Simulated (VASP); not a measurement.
# Gap, carriers and strain in HfS2, part 9 of 10

Wanted: where the band edges of HfS2 lie, how heavy the carriers are and how strain moves the gap. The start is a computed cell from the Materials Project.

VASP 6.6.1, plane waves and PAW; the level of theory is named at each step.

So far, least gap on mesh and path (eV): step 3 (bands on a dense mesh) 1.17; step 8 (bands on the mesh of the strain series) 1.17; step 10 (bands of the strained cell, strain hydrostatic -0.5 %) 1.12; step 12 (bands of the strained cell, strain hydrostatic 0.5 %) 1.22; step 18 (bands of the strained cell) 1.14.

**20. Bands of the strained cell**

Level of this step: PBE; plane waves and PAW (Hf_pv, S) (VASP).

INCAR

```
SYSTEM = HfS2
PREC = Accurate
ENCUT = 400
EDIFF = 1E-06
NELM = 100
ISMEAR = 0
SIGMA = 0.02
LREAL = .FALSE.
ALGO = Normal
GGA = PE
NBANDS = 24
LASPH = .TRUE.
LORBIT = 11
LWAVE = .FALSE.
LCHARG = .FALSE.
KPAR = 4
ISIF = 2
```

POSCAR

```
HfS2
1.0
    3.6396640000      0.0000000000      0.0000000000
   -1.8198320000      3.1678022100      0.0000000000
    0.0000000000      0.0000000000      6.0555620000
Hf S
1 2
Direct
    0.0000000000      0.0000000000      0.0000000000
    0.6670323502      0.3340637004      0.7625662066
    0.3329676498      0.6659362996      0.2374337934
```

KPOINTS

```
Automatic mesh
0
Gamma
8 8 6
0 0 0
```

KPOINTS_OPT

```
Line mode
16
Line-mode
Reciprocal
  0.00000000   0.00000000   0.00000000 GAMMA
 -0.66501236   0.33250618   0.00000000 X

 -0.66501236   0.33250618   0.00000000 X
 -0.50000000   0.00000000   0.00000000 S

 -0.50000000   0.00000000   0.00000000 S
 -0.50000000   0.00000000   0.50000000 R

 -0.50000000   0.00000000   0.50000000 R
 -0.66501236   0.33250618   0.50000000 A

 -0.66501236   0.33250618   0.50000000 A
  0.00000000   0.00000000   0.50000000 Z

  0.00000000   0.00000000   0.50000000 Z
  0.00000000   0.00000000   0.00000000 GAMMA

  0.00000000   0.00000000   0.00000000 GAMMA
  0.00000000  -0.50000000   0.00000000 Y

  0.00000000  -0.50000000   0.00000000 Y
 -0.33498764  -0.33250618   0.00000000 X1

 -0.33498764  -0.33250618   0.00000000 X1
 -0.33498764  -0.33250618   0.50000000 A1

 -0.33498764  -0.33250618   0.50000000 A1
  0.00000000  -0.50000000   0.50000000 T

  0.00000000  -0.50000000   0.50000000 T
  0.00000000  -0.50000000   0.00000000 Y

  0.00000000   0.00000000   0.50000000 Z
  0.00000000  -0.50000000   0.50000000 T
```

Potentials, in the order of the species: Hf_pv and S (PBE family, release 64).

On the command line:

```bash
> mpirun -np 4 vasp_std
```

Output:

```text
[... set-up lines as in an earlier step ...]
 entering main loop
       N       E                     dE             d eps       ncg     rms          rms(c)
DAV:   1     0.787611697010E+02    0.78761E+02   -0.88833E+03  5472   0.658E+02
DAV:   2    -0.198954731283E+02   -0.98657E+02   -0.94359E+02  6896   0.178E+02
DAV:   3    -0.247096054635E+02   -0.48141E+01   -0.47918E+01  7224   0.335E+01
DAV:   4    -0.247685265327E+02   -0.58921E-01   -0.58913E-01  6688   0.441E+00
[...]
DAV:  12    -0.229104734437E+02   -0.10148E-04   -0.25424E-05  6816   0.234E-02    0.192E-02
DAV:  13    -0.229104768417E+02   -0.33980E-05   -0.55604E-06  7120   0.100E-02    0.596E-03
DAV:  14    -0.229104772130E+02   -0.37135E-06   -0.57956E-07  5992   0.370E-03
   1 F= -.22910477E+02 E0= -.22910477E+02  d E =-.145084E-20
 Start KPOINTS_OPT (optional k-point list driver)
k-point batch [1-114\192]
       N       E                     dE             ncg
DAV:   1    -0.109715347916E+05   -0.66175E+05     5472
DAV:   2    -0.218783338614E+05   -0.10907E+05     6952
DAV:   3    -0.223964545841E+05   -0.51812E+03     7192
DAV:   4    -0.224030330269E+05   -0.65784E+01     6848
DAV:   5    -0.224031570314E+05   -0.12400E+00     7480
DAV:   6    -0.224031601817E+05   -0.31503E-02     7000
DAV:   7    -0.224031602738E+05   -0.92168E-04     7392
DAV:   8    -0.224031602764E+05   -0.26052E-05     4912
DAV:   9    -0.224031602769E+05   -0.44756E-06     5312
k-point batch [115-192\192]
       N       E                     dE             ncg
DAV:   1     0.304202400388E+03   -0.57152E+05     3776
DAV:   2    -0.710803485414E+04   -0.74122E+04     4768
DAV:   3    -0.745087635764E+04   -0.34284E+03     4896
DAV:   4    -0.745518999621E+04   -0.43136E+01     4616
DAV:   5    -0.745527078750E+04   -0.80791E-01     5096
DAV:   6    -0.745527281702E+04   -0.20295E-02     4736
DAV:   7    -0.745527287584E+04   -0.58825E-04     5112
DAV:   8    -0.745527287745E+04   -0.16112E-05     3200
DAV:   9    -0.745527287773E+04   -0.27837E-06     3704
```

Run time: 63 s. Hardware: 4 MPI ranks of Intel Xeon Platinum 8488C (Sapphire Rapids), shared host; peak memory 1.2 GiB; 4.1 min of CPU time.

Parts of OUTCAR (step 20):

```text
  Total        0.1198161     -0.1156981      0.4309148      0.0000000     -0.0005897      0.0000000
  in kB        2.7494887     -2.6549914      9.8884501      0.0000000     -0.0135313      0.0000000
  external PRESSURE =       3.3276491 kB  Pullay stress =       0.0000000 kB

 POSITION                                       TOTAL-FORCE (eV/Angst)
 -----------------------------------------------------------------------------------
      0.00000      0.00000      0.00000         0.000000      0.000000      0.000000
      1.81983      1.05825      4.61777        -0.000000     -0.000700     -0.000585
     -0.00000      2.10955      1.43780         0.000000      0.000700      0.000585
 -----------------------------------------------------------------------------------
    total drift:                                0.000000      0.000000      0.000000

  FREE ENERGIE OF THE ION-ELECTRON SYSTEM (eV)
  ---------------------------------------------------
  free  energy   TOTEN  =       -22.9104772130 eV

  energy  without entropy=      -22.9104772130  energy(sigma->0) =      -22.91047721

[... 2 parts as in an earlier step ...]

[... 1 further part left out ...]
[key lines of the parts left out:]
E-fermi :   2.9549
```

The run ends at a pressure of 0.33 GPa, with forces up to 9.1e-4 eV/Å.

**21. Strained cell, atoms relaxed**

Changes to INCAR since step 20:

```diff
@@ -10,3 +10,3 @@
 GGA = PE
-NBANDS = 24
+NBANDS = 17
 LASPH = .TRUE.
@@ -16,2 +16,5 @@
 KPAR = 4
+IBRION = 2
+NSW = 30
 ISIF = 2
+EDIFFG = -0.003
```

POSCAR

```
HfS2
1.0
    3.6396640000      0.0000000000      0.0000000000
   -1.8198320000      3.1520420000      0.0000000000
    0.0000000000      0.0000000000      6.0252841900
Hf S
1 2
Direct
    0.0000000000      0.0000000000      0.0000000000
    0.6666670000      0.3333330000      0.7618284402
    0.3333330000      0.6666670000      0.2381715598
```

KPOINTS is that of step 20.

On the command line:

```bash
> mpirun -np 4 vasp_std
```

Output:

```text
[... set-up lines as in an earlier step ...]
 entering main loop
       N       E                     dE             d eps       ncg     rms          rms(c)
DAV:   1     0.795553396482E+02    0.79555E+02   -0.95045E+03  1724   0.930E+02
DAV:   2    -0.201123327023E+02   -0.99668E+02   -0.97013E+02  2253   0.217E+02
DAV:   3    -0.246878939186E+02   -0.45756E+01   -0.45619E+01  2253   0.423E+01
DAV:   4    -0.247432713409E+02   -0.55377E-01   -0.55349E-01  2413   0.546E+00
[...]
DAV:  12    -0.229073013315E+02   -0.15564E-05   -0.25417E-05  2168   0.277E-02    0.286E-02
DAV:  13    -0.229073041497E+02   -0.28182E-05   -0.65474E-06  2060   0.145E-02    0.910E-03
DAV:  14    -0.229073043798E+02   -0.23010E-06   -0.82607E-07  1776   0.578E-03
   1 F= -.22907304E+02 E0= -.22907304E+02  d E =-.229073E+02
[...]
2 F= -.22907714E+02 E0= -.22907714E+02  d E =-.409539E-03
[...]
3 F= -.22907792E+02 E0= -.22907792E+02  d E =-.488010E-03
[...]
4 F= -.22907795E+02 E0= -.22907795E+02  d E =-.490263E-03
[...]
reached required accuracy - stopping structural energy minimisation
```

Run time: 24 s. Hardware: 4 MPI ranks; peak memory 0.72 GiB; 94 s of CPU time.

OUTCAR, selected parts (step 21):

```text
  Total        0.1829517      0.1829518      0.4833016      0.0000000      0.0000000      0.0000000
  in kB        4.2404926      4.2404940     11.2020634      0.0000000      0.0000000      0.0000000
  external PRESSURE =       6.5610166 kB  Pullay stress =       0.0000000 kB

 POSITION                                       TOTAL-FORCE (eV/Angst)
 -----------------------------------------------------------------------------------
      0.00000      0.00000      0.00000        -0.000000      0.000000      0.000000
      1.81983      1.05068      4.58386         0.000000     -0.000000     -0.000173
     -0.00000      2.10136      1.44142        -0.000000      0.000000      0.000173
 -----------------------------------------------------------------------------------
    total drift:                               -0.000000     -0.000000      0.000000

  FREE ENERGIE OF THE ION-ELECTRON SYSTEM (eV)
  ---------------------------------------------------
  free  energy   TOTEN  =       -22.9077946431 eV

  energy  without entropy=      -22.9077946431  energy(sigma->0) =      -22.90779464

[... 2 parts as in an earlier step ...]

[... 2 further parts left out ...]
[key lines of the parts left out:]
E-fermi :   3.0778
```

**22. Bands of the strained cell**

Changes to INCAR since step 21:

```diff
@@ -10,3 +10,3 @@
 GGA = PE
-NBANDS = 17
+NBANDS = 24
 LASPH = .TRUE.
@@ -16,5 +16,2 @@
 KPAR = 4
-IBRION = 2
-NSW = 30
 ISIF = 2
-EDIFFG = -0.003
```

POSCAR

```
HfS2
1.0
    3.6396640000      0.0000000000      0.0000000000
   -1.8198320000      3.1520420000      0.0000000000
    0.0000000000      0.0000000000      6.0252841900
Hf S
1 2
Direct
    0.0000000000      0.0000000000      0.0000000000
    0.6666670000      0.3333330000      0.7607709697
    0.3333330000      0.6666670000      0.2392290303
```

KPOINTS is that of step 21.

KPOINTS_OPT

```
Line mode
16
Line-mode
Reciprocal
  0.00000000   0.00000000   0.00000000 GAMMA
  0.50000000   0.00000000   0.00000000 M

  0.50000000   0.00000000   0.00000000 M
  0.33333333   0.33333333   0.00000000 K

  0.33333333   0.33333333   0.00000000 K
  0.00000000   0.00000000   0.00000000 GAMMA

  0.00000000   0.00000000   0.00000000 GAMMA
  0.00000000   0.00000000   0.50000000 A

  0.00000000   0.00000000   0.50000000 A
  0.50000000   0.00000000   0.50000000 L

  0.50000000   0.00000000   0.50000000 L
  0.33333333   0.33333333   0.50000000 H

  0.33333333   0.33333333   0.50000000 H
  0.00000000   0.00000000   0.50000000 A

  0.50000000   0.00000000   0.50000000 L
  0.50000000   0.00000000   0.00000000 M

  0.33333333   0.33333333   0.00000000 K
  0.33333333   0.33333333   0.50000000 H
```

On the command line:

```bash
> mpirun -np 4 vasp_std
```

Output:

```text
[... set-up lines as in an earlier step ...]
 entering main loop
       N       E                     dE             d eps       ncg     rms          rms(c)
DAV:   1     0.792244880809E+02    0.79224E+02   -0.89037E+03  2400   0.660E+02
DAV:   2    -0.198448023770E+02   -0.99069E+02   -0.94492E+02  3024   0.179E+02
DAV:   3    -0.246891798529E+02   -0.48444E+01   -0.48226E+01  3128   0.341E+01
DAV:   4    -0.247484502010E+02   -0.59270E-01   -0.59260E-01  2976   0.443E+00
[...]
DAV:  12    -0.229077909967E+02   -0.88784E-05   -0.25267E-05  2920   0.233E-02    0.191E-02
DAV:  13    -0.229077942783E+02   -0.32816E-05   -0.56396E-06  3120   0.100E-02    0.575E-03
DAV:  14    -0.229077946355E+02   -0.35715E-06   -0.58945E-07  2608   0.371E-03
   1 F= -.22907795E+02 E0= -.22907795E+02  d E =-.434923E-25
 Start KPOINTS_OPT (optional k-point list driver)
k-point batch [1-50\144]
       N       E                     dE             ncg
DAV:   1    -0.475868783061E+04   -0.26822E+05     2408
DAV:   2    -0.950720719829E+04   -0.47485E+04     2984
DAV:   3    -0.973448688784E+04   -0.22728E+03     3200
DAV:   4    -0.973731469879E+04   -0.28278E+01     2888
DAV:   5    -0.973736802546E+04   -0.53327E-01     3296
DAV:   6    -0.973736937435E+04   -0.13489E-02     2992
DAV:   7    -0.973736941315E+04   -0.38802E-04     3320
DAV:   8    -0.973736941424E+04   -0.10912E-05     2176
DAV:   9    -0.973736941442E+04   -0.17652E-06     2336
[...]
k-point batch [101-144\144]
       N       E                     dE             ncg
DAV:   1     0.268677079129E+03   -0.30924E+05     2112
DAV:   2    -0.397318437938E+04   -0.42419E+04     2704
DAV:   3    -0.416879404803E+04   -0.19561E+03     2832
DAV:   4    -0.417117106208E+04   -0.23770E+01     2608
DAV:   5    -0.417121586163E+04   -0.44800E-01     2912
DAV:   6    -0.417121699546E+04   -0.11338E-02     2656
DAV:   7    -0.417121702902E+04   -0.33566E-04     2888
DAV:   8    -0.417121702994E+04   -0.92081E-06     1832
```

Elapsed: 38 s, on 4 MPI ranks; peak memory 0.88 GiB; 2.4 min of CPU time.

OUTCAR, selected parts (step 22):

```text
  Total        0.1832956      0.1832956      0.4847492      0.0000000      0.0000000      0.0000000
  in kB        4.2484621      4.2484635     11.2356152      0.0000000      0.0000000      0.0000000
  external PRESSURE =       6.5775136 kB  Pullay stress =       0.0000000 kB

 POSITION                                       TOTAL-FORCE (eV/Angst)
 -----------------------------------------------------------------------------------
      0.00000      0.00000      0.00000         0.000000      0.000000      0.000000
      1.81983      1.05068      4.58386        -0.000000      0.000000     -0.000283
     -0.00000      2.10136      1.44142         0.000000     -0.000000      0.000283
 -----------------------------------------------------------------------------------
    total drift:                               -0.000000     -0.000000      0.000000

  FREE ENERGIE OF THE ION-ELECTRON SYSTEM (eV)
  ---------------------------------------------------
  free  energy   TOTEN  =       -22.9077946355 eV

  energy  without entropy=      -22.9077946355  energy(sigma->0) =      -22.90779464

[... 2 parts as in an earlier step ...]

[... 1 further part left out ...]
[key lines of the parts left out:]
E-fermi :   3.0693
```

The run ends at a pressure of 0.66 GPa, with forces up to 2.8e-4 eV/Å.

**23. Strained cell, atoms relaxed**

Changes to INCAR since step 22:

```diff
@@ -10,3 +10,3 @@
 GGA = PE
-NBANDS = 24
+NBANDS = 17
 LASPH = .TRUE.
@@ -16,2 +16,5 @@
 KPAR = 4
+IBRION = 2
+NSW = 30
 ISIF = 2
+EDIFFG = -0.003
```

POSCAR

```
HfS2
1.0
    3.6396640000      0.0000000000      0.0000000000
   -1.8198320000      3.1520420000      0.0000000000
    0.0000000000      0.0000000000      6.0858398100
Hf S
1 2
Direct
    0.0000000000      0.0000000000      0.0000000000
    0.6666670000      0.3333330000      0.7618284402
    0.3333330000      0.6666670000      0.2381715598
```

KPOINTS is that of step 22.

On the command line:

```bash
> mpirun -np 4 vasp_std
```

Output:

```text
[... set-up lines as in an earlier step ...]
 entering main loop
       N       E                     dE             d eps       ncg     rms          rms(c)
DAV:   1     0.772665247728E+02    0.77267E+02   -0.95712E+03  1732   0.926E+02
DAV:   2    -0.203703373318E+02   -0.97637E+02   -0.95241E+02  2249   0.214E+02
DAV:   3    -0.247067364562E+02   -0.43364E+01   -0.43255E+01  2267   0.414E+01
DAV:   4    -0.247609017999E+02   -0.54165E-01   -0.54137E-01  2386   0.535E+00
[...]
DAV:  12    -0.229118088569E+02   -0.33775E-06   -0.27820E-05  2174   0.286E-02    0.289E-02
DAV:  13    -0.229118117675E+02   -0.29106E-05   -0.68599E-06  2126   0.149E-02    0.889E-03
DAV:  14    -0.229118119947E+02   -0.22728E-06   -0.80681E-07  1757   0.578E-03
   1 F= -.22911812E+02 E0= -.22911812E+02  d E =-.229118E+02
[...]
2 F= -.22912317E+02 E0= -.22912317E+02  d E =-.505480E-03
[...]
3 F= -.22912424E+02 E0= -.22912424E+02  d E =-.612325E-03
[...]
4 F= -.22912427E+02 E0= -.22912427E+02  d E =-.615505E-03
[...]
reached required accuracy - stopping structural energy minimisation
```

Wall time 27 s (4 MPI ranks); peak memory 0.73 GiB.

From OUTCAR (step 23):

```text
  Total        0.1644288      0.1644289      0.3944879      0.0000000      0.0000000      0.0000000
  in kB        3.7732422      3.7732434      9.0525396      0.0000000      0.0000000      0.0000000
  external PRESSURE =       5.5330084 kB  Pullay stress =       0.0000000 kB

 POSITION                                       TOTAL-FORCE (eV/Angst)
 -----------------------------------------------------------------------------------
      3.63966      0.00000      0.00000         0.000000      0.000000      0.000000
      1.81983      1.05068      4.64345        -0.000000     -0.000000      0.000029
     -0.00000      2.10136      1.44239         0.000000      0.000000     -0.000029
 -----------------------------------------------------------------------------------
    total drift:                               -0.000000     -0.000000     -0.000000

  FREE ENERGIE OF THE ION-ELECTRON SYSTEM (eV)
  ---------------------------------------------------
  free  energy   TOTEN  =       -22.9124274992 eV

  energy  without entropy=      -22.9124274992  energy(sigma->0) =      -22.91242750

[... 2 parts as in an earlier step ...]

[... 2 further parts left out ...]
[key lines of the parts left out:]
E-fermi :   2.9809
```

The relaxation ends 0.2 meV an atom lower, with a largest force of 2.9e-5 eV/Å.

**24. Bands of the strained cell**

Changes to INCAR since step 23:

```diff
@@ -10,3 +10,3 @@
 GGA = PE
-NBANDS = 17
+NBANDS = 24
 LASPH = .TRUE.
@@ -16,5 +16,2 @@
 KPAR = 4
-IBRION = 2
-NSW = 30
 ISIF = 2
-EDIFFG = -0.003
```

POSCAR

```
HfS2
1.0
    3.6396640000      0.0000000000      0.0000000000
   -1.8198320000      3.1520420000      0.0000000000
    0.0000000000      0.0000000000      6.0858398100
Hf S
1 2
Direct
    0.0000000000      0.0000000000      0.0000000000
    0.6666670000      0.3333330000      0.7629930063
    0.3333330000      0.6666670000      0.2370069937
```

KPOINTS is that of step 23.

KPOINTS_OPT is that of step 22.

On the command line:

```bash
> mpirun -np 4 vasp_std
```

Output:

```text
[... set-up lines as in an earlier step ...]
 entering main loop
       N       E                     dE             d eps       ncg     rms          rms(c)
DAV:   1     0.798957850719E+02    0.79896E+02   -0.89871E+03  2408   0.659E+02
DAV:   2    -0.198100797225E+02   -0.99706E+02   -0.95507E+02  3024   0.180E+02
DAV:   3    -0.246970938469E+02   -0.48870E+01   -0.48643E+01  3136   0.340E+01
DAV:   4    -0.247561989157E+02   -0.59105E-01   -0.59096E-01  3008   0.443E+00
[...]
DAV:  12    -0.229124236865E+02   -0.96661E-05   -0.26843E-05  3040   0.240E-02    0.186E-02
DAV:  13    -0.229124270710E+02   -0.33845E-05   -0.57657E-06  3080   0.101E-02    0.565E-03
DAV:  14    -0.229124274989E+02   -0.42793E-06   -0.63307E-07  2632   0.379E-03
   1 F= -.22912427E+02 E0= -.22912427E+02  d E =-.201638E-20
 Start KPOINTS_OPT (optional k-point list driver)
k-point batch [1-50\144]
       N       E                     dE             ncg
DAV:   1    -0.489635955004E+04   -0.26927E+05     2400
DAV:   2    -0.961477278849E+04   -0.47184E+04     3144
DAV:   3    -0.983429355583E+04   -0.21952E+03     3160
DAV:   4    -0.983704485996E+04   -0.27513E+01     2960
DAV:   5    -0.983709955550E+04   -0.54696E-01     3312
DAV:   6    -0.983710094601E+04   -0.13905E-02     3064
DAV:   7    -0.983710098772E+04   -0.41707E-04     3296
DAV:   8    -0.983710098891E+04   -0.11941E-05     2216
DAV:   9    -0.983710098911E+04   -0.20057E-06     2344
[...]
k-point batch [101-144\144]
       N       E                     dE             ncg
DAV:   1     0.216137759020E+02   -0.31661E+05     2136
DAV:   2    -0.413431337228E+04   -0.41559E+04     2664
DAV:   3    -0.432857164823E+04   -0.19426E+03     2816
DAV:   4    -0.433098096656E+04   -0.24093E+01     2592
DAV:   5    -0.433102629932E+04   -0.45333E-01     2968
DAV:   6    -0.433102742853E+04   -0.11292E-02     2672
DAV:   7    -0.433102746204E+04   -0.33507E-04     2920
DAV:   8    -0.433102746298E+04   -0.93788E-06     1832
```

Run time: 38 s. Hardware: 4 MPI ranks; peak memory 0.87 GiB.

Parts of OUTCAR (step 24):

```text
  Total        0.1646102      0.1646102      0.3966722      0.0000000      0.0000000      0.0000000
  in kB        3.7774036      3.7774049      9.1026640      0.0000000      0.0000000      0.0000000
  external PRESSURE =       5.5524908 kB  Pullay stress =       0.0000000 kB

 POSITION                                       TOTAL-FORCE (eV/Angst)
 -----------------------------------------------------------------------------------
      0.00000      0.00000      0.00000        -0.000000      0.000000      0.000000
      1.81983      1.05068      4.64345        -0.000000     -0.000000      0.000016
     -0.00000      2.10136      1.44239         0.000000      0.000000     -0.000016
 -----------------------------------------------------------------------------------
    total drift:                               -0.000000     -0.000000      0.000000

  FREE ENERGIE OF THE ION-ELECTRON SYSTEM (eV)
  ---------------------------------------------------
  free  energy   TOTEN  =       -22.9124274989 eV

  energy  without entropy=      -22.9124274989  energy(sigma->0) =      -22.91242750

[... 2 parts as in an earlier step ...]

[... 1 further part left out ...]
[key lines of the parts left out:]
E-fermi :   2.9268
```

The run ends at a pressure of 0.56 GPa.

**25. Deformation of the gap**

This step: gap under strain, PBE; plane waves and PAW (VASP 6.6.1).

The slopes are differences of the gaps above.

This step runs nothing: it gathers the runs above.

Linear strain along the axis, or along all three; slopes differ where strain splits an edge or moves it to another point. Gap under strain:

| strain | gap at -0.5 % (eV) | gap unstrained (eV) | gap at +0.5 % (eV) | slope under compression (eV per unit strain) | slope under tension (eV per unit strain) |
| --- | --- | --- | --- | --- | --- |
| hydrostatic | 1.121 | 1.169 | 1.216 | 9.64 | 9.44 |
| along x | 1.138 | 1.169 | 1.182 | 6.12 | 2.66 |
| along y | 1.142 | 1.169 | 1.176 | 5.4 | 1.44 |
| along z | 1.152 | 1.169 | 1.187 | 3.42 | 3.68 |

(Continued in part 10 of 10.)

[Lines on the potential files, build, host, timing and source positions are cut from VASP's logs without a mark.]

[Logs are printed without paths, hosts, clocks, repeated set-up lines and the standing remarks that a program may print on its own settings, such as how far it seeks lower states.]

[Hosts, paths, dates, database ids (printed as entryN), source tags and the programs' standing remarks are cut or masked in the printed files.]

[In band tables of VASP the shares of atoms and orbitals are scaled to a sum of 1 inside the atoms' spheres.]
